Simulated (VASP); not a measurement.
# PtRh3 (I4/mmm) in VASP: single point with PBEsol

Aim: the single point of PtRh3 with PBEsol.

Everything below comes from runs of VASP 6.6.1. Logs are shortened: lines on timing, memory, paths and dates and some standing lists are left out, and cuts for length are marked.

**1. The cell of the first run**

The structure is tetragonal, space group I4/mmm (No. 139). Conventional cell: a = 3.813 Å, b = 3.813 Å, c = 7.634 Å, α = 90.00°, β = 90.00°, γ = 90.00°. Within 3.6 Å of Rh (site symmetry -4m2) lie 8 Rh at 2.70 Å and 4 Pt at 2.70 Å. Rh (site symmetry 4/mmm) has 4 Pt at 2.70 Å and 8 Rh at 2.70 Å within 3.6 Å. Pt (site symmetry 4/mmm) has 12 Rh at 2.70 Å within 3.6 Å.

**2. Single point, PBEsol**

The input, INCAR:

```
ALGO     = Fast           # electronic algorithm
EDIFF    = 1E-6           # SCF threshold, eV
ENCUT    = 520            # plane-wave cutoff, eV
GGA      = PS             # functional
ISIF     = 2              # what is computed and relaxed
ISMEAR   = 0              # smearing method
LASPH    = True           # aspherical terms in the spheres
LCHARG   = False          # write CHGCAR
LREAL    = False          # projectors in reciprocal space
LWAVE    = False          # write WAVECAR
NBANDS   = 36             # bands
NELM     = 100            # most SCF steps
PREC     = Accurate       # precision mode
SIGMA    = 0.1            # smearing width, eV
```

The input, KPOINTS:

```
k-points
0
Gamma
  16 16 16
```

The input, POSCAR:

```
PtRh3
1.0
   -1.9063699399      1.9063699399      3.8168581215
    1.9063699399     -1.9063699399      3.8168581215
    1.9063699399      1.9063699399     -3.8168581215
Rh Pt
3 1
Direct
    0.7500000000      0.2500000000      0.5000000000
    0.2500000000      0.7500000000      0.5000000000
    0.5000000000      0.5000000000      0.0000000000
    0.0000000000      0.0000000000      0.0000000000
```

Potentials or basis: VASP PAW PBE potentials, release 64 (Rh_pv, Pt).

Started as:

```
$ cat potpaw_PBE.64/Rh_pv/POTCAR potpaw_PBE.64/Pt/POTCAR > POTCAR
$ mpirun -np 1 vasp_std > vasp.out
```

OUTCAR:

```text
EDIFF = 1E-6
   ENCUT = 520
   GGA = PS
   ISIF = 2
   ISMEAR = 0
   LASPH = True
   LREAL = False
   NELM = 100
   PREC = Accurate

 ion  position               nearest neighbor table
   1  0.750  0.250  0.500-   2 2.70   2 2.70   2 2.70   2 2.70   3 2.70   3 2.70   4 2.70   4 2.70
                             4 2.70   3 2.70   4 2.70   3 2.70
   2  0.250  0.750  0.500-   1 2.70   1 2.70   1 2.70   1 2.70   4 2.70   4 2.70   3 2.70   3 2.70
                             4 2.70   3 2.70   4 2.70   3 2.70
   3  0.500  0.500  0.000-   4 2.70   4 2.70   4 2.70   4 2.70   2 2.70   2 2.70   1 2.70   1 2.70
                             2 2.70   1 2.70   2 2.70   1 2.70
   4  0.000  0.000  0.000-   3 2.70   3 2.70   3 2.70   3 2.70   1 2.70   1 2.70   2 2.70   2 2.70
                             2 2.70   1 2.70   2 2.70   1 2.70

  LATTYP: Found a body centered tetragonal cell.
 ALAT       =     3.8127398798
 C/A-ratio  =     2.0021602532

  Lattice vectors:

 A1 = (  -1.9063699399,   1.9063699399,   3.8168581215)
 A2 = (   1.9063699399,  -1.9063699399,   3.8168581215)
 A3 = (   1.9063699399,   1.9063699399,  -3.8168581215)

Analysis of symmetry for initial positions (statically):
=====================================================================
 Subroutine PRICEL returns:
 Original cell was already a primitive cell.

 Routine SETGRP: Setting up the symmetry group for a
 body centered tetragonal supercell.

 Subroutine GETGRP returns: Found 16 space group operations
 (whereof 16 operations were pure point group operations)
 out of a pool of 16 trial point group operations.

The static configuration has the point symmetry D_4h.

Analysis of symmetry for dynamics (positions and initial velocities):
=====================================================================
 Subroutine PRICEL returns:
 Original cell was already a primitive cell.

 Routine SETGRP: Setting up the symmetry group for a
 body centered tetragonal supercell.

 Subroutine GETGRP returns: Found 16 space group operations
 (whereof 16 operations were pure point group operations)
 out of a pool of 16 trial point group operations.

The dynamic configuration has the point symmetry D_4h.

 Subroutine INISYM returns: Found 16 space group operations
 (whereof 16 operations are pure point group operations),
 and found     1 'primitive' translations

----------------------------------------------------------------------------------------

                                     Primitive cell

  volume of cell :      55.4856

  direct lattice vectors                    reciprocal lattice vectors
    -1.906369940  1.906369940  3.816858122     0.000000000  0.262278580  0.130997796
     1.906369940 -1.906369940  3.816858122     0.262278580  0.000000000  0.130997796
     1.906369940  1.906369940 -3.816858122     0.262278580  0.262278580  0.000000000

  length of vectors
     4.672996749  4.672996749  4.672996749     0.293173116  0.293173116  0.370917924

  position of ions in fractional coordinates (direct lattice)
     0.750000000  0.250000000  0.500000000
     0.250000000  0.750000000  0.500000000
     0.500000000  0.500000000  0.000000000
     0.000000000  0.000000000  0.000000000

  ion indices of the primitive-cell ions
   primitive index   ion index
                 1           1
                 2           2
                 3           3
                 4           4

----------------------------------------------------------------------------------------

 KPOINTS: k-points

Automatic generation of k-mesh.
 Grid dimensions read from file:
 generate k-points for:   16   16   16

 Generating k-lattice:

  Cartesian coordinates                     Fractional coordinates (reciprocal lattice)
     0.000000000  0.016392411  0.008187362     0.062500000  0.000000000  0.000000000
     0.016392411  0.000000000  0.008187362     0.000000000  0.062500000  0.000000000
     0.016392411  0.016392411  0.000000000     0.000000000  0.000000000  0.062500000

  Length of vectors
     0.018323320  0.018323320  0.023182370

  Shift w.r.t. Gamma in fractional coordinates (k-lattice)
     0.000000000  0.000000000  0.000000000

 Subroutine IBZKPT returns following result:
 ===========================================

 Found    349 irreducible k-points:

 Following reciprocal coordinates:
            Coordinates               Weight
  0.000000  0.000000  0.000000      1.000000
  0.062500  0.000000 -0.000000      8.000000
  0.125000  0.000000 -0.000000      8.000000
  0.187500  0.000000 -0.000000      8.000000
  0.250000  0.000000 -0.000000      8.000000
  0.312500  0.000000 -0.000000      8.000000
[... 16 lines left out ...]
 -0.125000  0.062500  0.000000     16.000000
 -0.062500  0.062500  0.000000      4.000000
 [... further k-points ...]
   k-points           NKPTS =    349   k-points in BZ     NKDIM =    349   number of bands    NBANDS=     36
   number of dos      NEDOS =    301   number of ions     NIONS =      4
   total plane-waves  NPLWV =  46656
   dimension x,y,z NGX =    36 NGY =   36 NGZ =   36
   dimension x,y,z NGXF=    72 NGYF=   72 NGZF=   72
   ions per type =               3   1
   NGX,Y,Z   is equivalent  to a cutoff of  12.81, 12.81, 12.81 a.u.
   NGXF,Y,Z  is equivalent  to a cutoff of  25.61, 25.61, 25.61 a.u.
 SYSTEM =  unknown system
   PREC   = accura    normal or accurate (medium, high low for compatibility)
   ISTART =      0    job   : 0-new  1-cont  2-samecut
   ICHARG =      2    charge: 1-file 2-atom 10-const
   ISPIN  =      1    spin polarized calculation?
   LNONCOLLINEAR =      F non collinear calculations
   LSORBIT =      F    spin-orbit coupling
   LASPH  =      T    aspherical Exc in radial PAW
   ENCUT  =  520.0 eV  38.22 Ry    6.18 a.u.   8.69  8.69  8.69*2*pi/ulx,y,z
   NELM   =    100;   NELMIN=  2; NELMDL= -5     # of ELM steps
   EDIFF  = 0.1E-05   stopping-criterion for ELM
   LREAL  =      F    real-space projection
   EDIFFG = 0.1E-04   stopping-criterion for IOM
   NSW    =      0    number of steps for IOM
   IBRION =     -1    ionic relax: 0-MD 1-quasi-New 2-CG
   NFREE  =      0    steps in history (QN), initial steepest desc. (CG)
   ISIF   =      2    stress and relaxation
   ISYM   =      2    0-nonsym 1-usesym 2-fastsym
   POTIM  = 0.5000    time-step for ionic-motion
   TEBEG  =    0.0;   TEEND  =   0.0 temperature during run
   PSTRESS=    0.0 pullay stress
   NELECT =      55.0000    total number of electrons
   NUPDOWN=      -1.0000    fix difference up-down
   EMIN   =  10.00;   EMAX   =-10.00  energy-range for DOS
   EFERMI =   0.00;   METHOD = LEGACY
   ISMEAR =     0;   SIGMA  =   0.10  broadening in eV -4-tet -1-fermi 0-gaus
   EFERMI_NEDOS =   21; number of points for ismear=-14 and -15
   IALGO  =     68    algorithm
   IMIX   =      4    mixing-type and parameters
     AMIX     =   0.40;   BMIX     =  1.00
     AMIX_MAG =   1.60;   BMIX_MAG =  1.00
  volume/ion in A,a.u.               =      13.87        93.61
  Fermi-wavevector in a.u.,A,eV,Ry     =   1.632309  3.084616 36.251790  2.664431
  Thomas-Fermi vector in A             =   2.724301
   LORBIT       =      0    0 simple, 1 ext, 2 COOP (PROOUT), +10 PAW based schemes
   GGA     = PS    functional components
   LHFCALC =     F    Hartree Fock is set to
   AEXX    =    0.0000 exact exchange contribution
   IVDW    =     0    specifies the selected vdW correction
   LEPSILON=     F    determine dielectric tensor
   LRPA    =     F    only Hartree local field effects (RPA)
 non-spin polarized calculation
 RMM-DIIS sequential band-by-band and
 Gauss-broadening in eV      SIGMA  =   0.10
  energy-cutoff  :      520.00
  volume of cell :       55.49
 maximum number of plane-waves:      1526
   NGX = 17   NGY = 17   NGZ = 17

 number of electron      55.0000004 magnetization

 Free energy of the ion-electron system (eV)
  ---------------------------------------------------
  ext. energy  EPLUGINS =         0.00000000
  ---------------------------------------------------
  free energy    TOTEN  =       -31.47304513 eV

  energy without entropy =      -31.44467445  energy(sigma->0) =      -31.45885979

 E-fermi :  11.9111     XC(G=0): -14.1560

 val. band max:       11.9104429174   @ k =  -0.4375  -0.4375   0.3125
 cond. band min:      11.9117051539   @ k =  -0.2500   0.4375   0.1250
 fundamental gap:      0.0012622365
 Fermi energy:        11.9111369659

 k-point     1 :       0.0000    0.0000    0.0000
  band No.  band energies     occupation
      1     -35.0031      2.00000
      2     -34.8773      2.00000
      3     -34.8773      2.00000
      4     -34.8192      2.00000
      5     -34.8192      2.00000
      6     -34.6864      2.00000
[... 28 lines left out ...]
     35      21.5058      0.00000
     36      21.5058      0.00000

 k-point     2 :       0.0625    0.0000   -0.0000
  band No.  band energies     occupation
      1     -35.0028      2.00000
      2     -34.8773      2.00000
      3     -34.8756      2.00000
      4     -34.8201      2.00000
      5     -34.8165      2.00000
      6     -34.6820      2.00000
[... 28 lines left out ...]
     35      21.7281      0.00000
     36      21.8049      0.00000

 k-point     3 :       0.1250    0.0000   -0.0000
  band No.  band energies     occupation
      1     -35.0009      2.00000
      2     -34.8772      2.00000
      3     -34.8748      2.00000
      4     -34.8176      2.00000
      5     -34.8085      2.00000
      6     -34.6710      2.00000
[... 28 lines left out ...]
     35      22.2013      0.00000
     36      22.4554      0.00000
[... 742 lines left out ...]
 k-point    23 :      -0.1250    0.0625    0.0000
  band No.  band energies     occupation
      1     -35.0056      2.00000
      2     -34.8714      2.00000
      3     -34.8554      2.00000
      4     -34.8304      2.00000
      5     -34.8177      2.00000
      6     -34.6676      2.00000
[... 28 lines left out ...]
     35      21.3271      0.00000
     36      22.7007      0.00000

 k-point    24 :      -0.0625    0.0625    0.0000
  band No.  band energies     occupation
      1     -35.0048      2.00000
      2     -34.8742      2.00000
      3     -34.8634      2.00000
      4     -34.8287      2.00000
      5     -34.8201      2.00000
      6     -34.6780      2.00000
[... 28 lines left out ...]
     35      21.0327      0.00000
     36      22.2163      0.00000

 [... further k-points ...]

------------------------ aborting loop because EDIFF is reached ----------------------------------------

  FORCE on cell =-STRESS in cart. coord.  units (eV):
  Direction    XX          YY          ZZ          XY          YZ          ZX
  --------------------------------------------------------------------------------------
  -------------------------------------------------------------------------------------
  Total       -0.0354867     -0.0354867     -0.0308341      0.0000000     -0.0000000     -0.0000000
  in kB       -1.0246986     -1.0246986     -0.8903502      0.0000000     -0.0000000     -0.0000000
  external PRESSURE =      -0.9799158 kB  Pullay stress =       0.0000000 kB

 VOLUME and BASIS-vectors are now :
 -----------------------------------------------------------------------------
  energy-cutoff  :      520.00
  volume of cell :       55.49
      direct lattice vectors                 reciprocal lattice vectors
    -1.906369940  1.906369940  3.816858122     0.000000000  0.262278580  0.130997796
     1.906369940 -1.906369940  3.816858122     0.262278580  0.000000000  0.130997796
     1.906369940  1.906369940 -3.816858122     0.262278580  0.262278580  0.000000000

 POSITION                                       TOTAL-FORCE (eV/Angst)
 -----------------------------------------------------------------------------------
      0.00000      1.90637      1.90843        -0.000000      0.000000     -0.000000
      1.90637      0.00000      1.90843        -0.000000     -0.000000      0.000000
      0.00000      0.00000      3.81686         0.000000      0.000000     -0.000000
      0.00000      0.00000      0.00000         0.000000      0.000000     -0.000000
 -----------------------------------------------------------------------------------
    total drift:                               -0.000000      0.000000      0.000000

  FREE ENERGIE OF THE ION-ELECTRON SYSTEM (eV)
  ---------------------------------------------------
  free  energy   TOTEN  =       -31.4730451286 eV

  energy  without entropy=      -31.4446744519  energy(sigma->0) =      -31.45885979
```

Run time: 13 min. Hardware: 1 thread of Intel Xeon Platinum 8488C (Sapphire Rapids), shared host; peak memory 0.66 GiB.

What came out:

* Free energy: -31.4730 eV
* Pressure: -0.1 GPa
* Band gap on the k mesh: zero (an odd number of electrons rules out a gap without spin polarisation)

Caveat: the PAW data sets were made with another functional, which shifts forces and pressure a little; spin-orbit coupling is left out, which moves the levels of the heavy elements.
